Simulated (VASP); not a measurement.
# TaRu (P4/mmm) in VASP: single point with PBEsol

Aim: the single point of TaRu with PBEsol.

Everything below comes from runs of VASP 6.6.1. Logs are shortened: lines on timing, memory, paths and dates and some standing lists are left out, and cuts for length are marked.

## (1) The cell of the first run

The structure is tetragonal, space group P4/mmm (No. 123). Conventional cell: a = 3.053 Å, b = 3.053 Å, c = 3.389 Å, α = 90.00°, β = 90.00°, γ = 90.00°. Within 3.6 Å of Ta (site symmetry 4/mmm) lie 8 Ru at 2.74 Å and 6 Ta at 3.05 to 3.39 Å. Within 3.6 Å of Ru (site symmetry 4/mmm) lie 8 Ta at 2.74 Å and 6 Ru at 3.05 to 3.39 Å.

## (2) Single point, PBEsol

INCAR reads:

```
SYSTEM = TaRu
ALGO = Normal
EDIFF = 1E-6
ENCUT = 500
GGA = PS
GGA_COMPAT = .False.
ISIF = 2
ISMEAR = -1
LASPH = .True.
LCHARG = .False.
LREAL = .False.
LWAVE = .False.
NBANDS = 20
NELM = 120
PREC = Accurate
SIGMA = 0.0272
```

KPOINTS reads:

```
k-points
0
Gamma
  10 10 8
  0 0 0
```

POSCAR reads:

```
TaRu
1.0
    3.0530000000      0.0000000000      0.0000000000
    0.0000000000      3.0530000000      0.0000000000
    0.0000000000      0.0000000000      3.3890000000
Ta Ru
1 1
Direct
    0.5000000000      0.5000000000      0.5000000000
    0.0000000000      0.0000000000      0.0000000000
```

Potentials or basis: VASP PAW PBE potentials, release 64 (Ta_pv, Ru_pv).

On the command line:

```bash
$ cat potpaw_PBE.64/Ta_pv/POTCAR potpaw_PBE.64/Ru_pv/POTCAR > POTCAR
$ mpirun -np 1 vasp_std > vasp.out
```

OUTCAR:

```text
SYSTEM = TaRu
   EDIFF = 1E-6
   ENCUT = 500
   GGA = PS
   ISIF = 2
   ISMEAR = -1
   LASPH = .True.
   LREAL = .False.
   NELM = 120
   PREC = Accurate

 ion  position               nearest neighbor table
   1  0.500  0.500  0.500-   2 2.74   2 2.74   2 2.74   2 2.74   2 2.74   2 2.74   2 2.74   2 2.74

   2  0.000  0.000  0.000-   1 2.74   1 2.74   1 2.74   1 2.74   1 2.74   1 2.74   1 2.74   1 2.74

  LATTYP: Found a simple tetragonal cell.
 ALAT       =     3.0530000000
 C/A-ratio  =     1.1100556829

  Lattice vectors:

 A1 = (   3.0530000000,   0.0000000000,   0.0000000000)
 A2 = (   0.0000000000,   3.0530000000,   0.0000000000)
 A3 = (   0.0000000000,   0.0000000000,   3.3890000000)

Analysis of symmetry for initial positions (statically):
=====================================================================
 Subroutine PRICEL returns:
 Original cell was already a primitive cell.

 Routine SETGRP: Setting up the symmetry group for a
 simple tetragonal supercell.

 Subroutine GETGRP returns: Found 16 space group operations
 (whereof 16 operations were pure point group operations)
 out of a pool of 16 trial point group operations.

The static configuration has the point symmetry D_4h.

Analysis of symmetry for dynamics (positions and initial velocities):
=====================================================================
 Subroutine PRICEL returns:
 Original cell was already a primitive cell.

 Routine SETGRP: Setting up the symmetry group for a
 simple tetragonal supercell.

 Subroutine GETGRP returns: Found 16 space group operations
 (whereof 16 operations were pure point group operations)
 out of a pool of 16 trial point group operations.

The dynamic configuration has the point symmetry D_4h.

 Subroutine INISYM returns: Found 16 space group operations
 (whereof 16 operations are pure point group operations),
 and found     1 'primitive' translations

----------------------------------------------------------------------------------------

                                     Primitive cell

  volume of cell :      31.5882

  direct lattice vectors                    reciprocal lattice vectors
     3.053000000  0.000000000  0.000000000     0.327546675  0.000000000  0.000000000
     0.000000000  3.053000000  0.000000000     0.000000000  0.327546675  0.000000000
[... 79 lines left out ...]
   ISPIN  =      1    spin polarized calculation?
   LNONCOLLINEAR =      F non collinear calculations
   LSORBIT =      F    spin-orbit coupling
   LASPH  =      T    aspherical Exc in radial PAW
   ENCUT  =  500.0 eV  36.75 Ry    6.06 a.u.   5.57  5.57  6.18*2*pi/ulx,y,z
   NELM   =    120;   NELMIN=  2; NELMDL= -5     # of ELM steps
   EDIFF  = 0.1E-05   stopping-criterion for ELM
   LREAL  =      F    real-space projection
   EDIFFG = 0.1E-04   stopping-criterion for IOM
   NSW    =      0    number of steps for IOM
   IBRION =     -1    ionic relax: 0-MD 1-quasi-New 2-CG
   NFREE  =      0    steps in history (QN), initial steepest desc. (CG)
   ISIF   =      2    stress and relaxation
   ISYM   =      2    0-nonsym 1-usesym 2-fastsym
   POTIM  = 0.5000    time-step for ionic-motion
   TEBEG  =    0.0;   TEEND  =   0.0 temperature during run
   PSTRESS=    0.0 pullay stress
   NELECT =      25.0000    total number of electrons
   NUPDOWN=      -1.0000    fix difference up-down
   EMIN   =  10.00;   EMAX   =-10.00  energy-range for DOS
   EFERMI =   0.00;   METHOD = LEGACY
   ISMEAR =    -1;   SIGMA  =   0.03  broadening in eV -4-tet -1-fermi 0-gaus
   EFERMI_NEDOS =   21; number of points for ismear=-14 and -15
   IALGO  =     38    algorithm
   IMIX   =      4    mixing-type and parameters
     AMIX     =   0.40;   BMIX     =  1.00
     AMIX_MAG =   1.60;   BMIX_MAG =  1.00
  volume/ion in A,a.u.               =      15.79       106.58
  Fermi-wavevector in a.u.,A,eV,Ry     =   1.514304  2.861620 31.199751  2.293117
  Thomas-Fermi vector in A             =   2.623980
   LORBIT       =      0    0 simple, 1 ext, 2 COOP (PROOUT), +10 PAW based schemes
   GGA     = PS    functional components
   LHFCALC =     F    Hartree Fock is set to
   AEXX    =    0.0000 exact exchange contribution
   IVDW    =     0    specifies the selected vdW correction
   LEPSILON=     F    determine dielectric tensor
   LRPA    =     F    only Hartree local field effects (RPA)
 non-spin polarized calculation
  energy-cutoff  :      500.00
  volume of cell :       31.59
 maximum number of plane-waves:       820
 NGX is ok and might be reduce to    24
   NGX = 11   NGY = 11   NGZ = 13

 number of electron      25.0000007 magnetization

 Free energy of the ion-electron system (eV)
  ---------------------------------------------------
  ext. energy  EPLUGINS =         0.00000000
  ---------------------------------------------------
  free energy    TOTEN  =       -23.28137670 eV

  energy without entropy =      -23.27325028  energy(sigma->0) =      -23.27731349

 E-fermi :   9.2468     XC(G=0): -13.4026

 val. band max:        9.2369930368   @ k =   0.0000   0.0000   0.5000
 cond. band min:       9.2532180952   @ k =   0.4000   0.3000   0.3750
 fundamental gap:      0.0162250584
 Fermi energy:         9.2467918201

 k-point     1 :       0.0000    0.0000    0.0000
  band No.  band energies     occupation
      1     -33.7191      2.00000
      2     -33.6811      2.00000
      3     -33.6811      2.00000
      4     -25.6054      2.00000
      5     -25.4570      2.00000
      6     -25.4570      2.00000
[... 541 lines left out ...]
     19      18.4641      0.00000
     20      19.6781      0.00000

 [... further k-points ...]

------------------------ aborting loop because EDIFF is reached ----------------------------------------

  FORCE on cell =-STRESS in cart. coord.  units (eV):
  Direction    XX          YY          ZZ          XY          YZ          ZX
  --------------------------------------------------------------------------------------
  -------------------------------------------------------------------------------------
  Total       -1.0984687     -1.0984687     -0.8484175      0.0000000      0.0000000     -0.0000000
  in kB      -55.7151250    -55.7151250    -43.0323478      0.0000000      0.0000000     -0.0000000
  external PRESSURE =     -51.4875326 kB  Pullay stress =       0.0000000 kB

 VOLUME and BASIS-vectors are now :
 -----------------------------------------------------------------------------
  energy-cutoff  :      500.00
  volume of cell :       31.59
      direct lattice vectors                 reciprocal lattice vectors
     3.053000000  0.000000000  0.000000000     0.327546675  0.000000000  0.000000000
     0.000000000  3.053000000  0.000000000     0.000000000  0.327546675  0.000000000
     0.000000000  0.000000000  3.389000000     0.000000000  0.000000000  0.295072293

 POSITION                                       TOTAL-FORCE (eV/Angst)
 -----------------------------------------------------------------------------------
      1.52650      1.52650      1.69450         0.000000      0.000000      0.000000
      0.00000      0.00000      0.00000         0.000000      0.000000      0.000000
 -----------------------------------------------------------------------------------
    total drift:                                0.000000      0.000000     -0.000000

  FREE ENERGIE OF THE ION-ELECTRON SYSTEM (eV)
  ---------------------------------------------------
  free  energy   TOTEN  =       -23.2813767014 eV

  energy  without entropy=      -23.2732502837  energy(sigma->0) =      -23.27731349
```

OSZICAR:

```text
N       E                     dE             d eps       ncg     rms          rms(c)
DAV:   1     0.223107877887E+03    0.22311E+03   -0.13788E+04  4200   0.125E+03
DAV:   2    -0.190875335229E+02   -0.24220E+03   -0.23697E+03  4560   0.391E+02
DAV:   3    -0.245547417143E+02   -0.54672E+01   -0.54018E+01  4928   0.603E+01
DAV:   4    -0.245978739775E+02   -0.43132E-01   -0.43036E-01  4960   0.529E+00
DAV:   5    -0.245986485436E+02   -0.77457E-03   -0.77417E-03  5104   0.609E-01    0.187E+01
DAV:   6    -0.235668931414E+02    0.10318E+01   -0.21598E+00  4840   0.125E+01    0.744E+00
DAV:   7    -0.235043215051E+02    0.62572E-01   -0.23782E+00  4704   0.805E+00    0.463E+00
DAV:   8    -0.232853875127E+02    0.21893E+00   -0.11765E+00  4744   0.625E+00    0.730E-01
DAV:   9    -0.232815658627E+02    0.38217E-02   -0.15567E-02  4856   0.979E-01    0.220E-01
DAV:  10    -0.232813785881E+02    0.18727E-03   -0.37947E-04  5384   0.162E-01    0.527E-02
DAV:  11    -0.232813784366E+02    0.15150E-06   -0.35350E-05  4916   0.406E-02    0.187E-02
DAV:  12    -0.232813770381E+02    0.13984E-05   -0.87704E-06  4752   0.169E-02    0.374E-03
DAV:  13    -0.232813767014E+02    0.33674E-06   -0.52553E-07  2912   0.537E-03
   1 F= -.23281377E+02 E0= -.23277313E+02  d E =-.812642E-02
```

stdout:

```text
POSCAR found type information on POSCAR TaRu
 POSCAR found :  2 types and       2 ions
 scaLAPACK will be used
 -----------------------------------------------------------------------------
|                                                                             |
|                                                                             |
|     You enforced a specific xc type in the INCAR file but a different       |
|     I HOPE YOU KNOW WHAT YOU ARE DOING!                                     |
|                                                                             |
 -----------------------------------------------------------------------------

 LDA part: xc-table for (Slater+PW92), standard interpolation
 POSCAR, INCAR and KPOINTS ok, starting setup
 FFT: planning ... GRIDC
 FFT: planning ... GRID_SOFT
 FFT: planning ... GRID
 WAVECAR not read
 entering main loop
```

It took 26 s on 1 thread of Intel Xeon (Emerald Rapids), shared host; peak memory 0.19 GiB.

Results:

| Quantity | Value |
| --- | --- |
| Free energy | -23.2814 eV |
| Pressure | -5.1 GPa |
| Band gap on the k mesh | zero (an odd number of electrons rules out a gap without spin polarisation) |

Stress tensor (GPa, compression positive):
```
-5.57  0.00  0.00
 0.00 -5.57  0.00
 0.00  0.00 -4.30
```

Levels at points of the mesh, in eV from the Fermi level:
| k point | band 9 | band 10 | band 11 | band 12 | band 13 | band 14 | band 15 | band 16 |
| --- | --- | --- | --- | --- | --- | --- | --- | --- |
| (0.00, 0.00, 0.00) | -5.69 | -2.41 | -2.41 | -1.56 | 0.40 | 1.74 | 4.30 | 4.40 |
| (0.50, 0.00, 0.00) | -3.63 | -2.64 | -2.10 | -2.05 | -1.25 | -0.71 | 0.44 | 1.60 |
| (0.50, 0.50, 0.00) | -4.60 | -4.60 | 0.20 | 1.08 | 1.30 | 1.30 | 2.92 | 4.62 |
| (0.00, 0.00, 0.50) | -3.96 | -2.55 | -1.87 | -1.87 | -0.89 | -0.01 | 0.76 | 0.76 |
| (0.50, 0.00, 0.50) | -3.52 | -3.49 | -0.89 | 0.48 | 0.49 | 0.58 | 1.04 | 4.22 |
| (0.50, 0.50, 0.50) | -3.46 | -3.26 | -2.61 | -2.61 | -0.40 | 0.23 | 3.70 | 5.13 |

Caveat: the cell stands under tension; the PAW data sets were made with another functional, which shifts forces and pressure a little; spin-orbit coupling is left out, which moves the levels of the heavy elements.
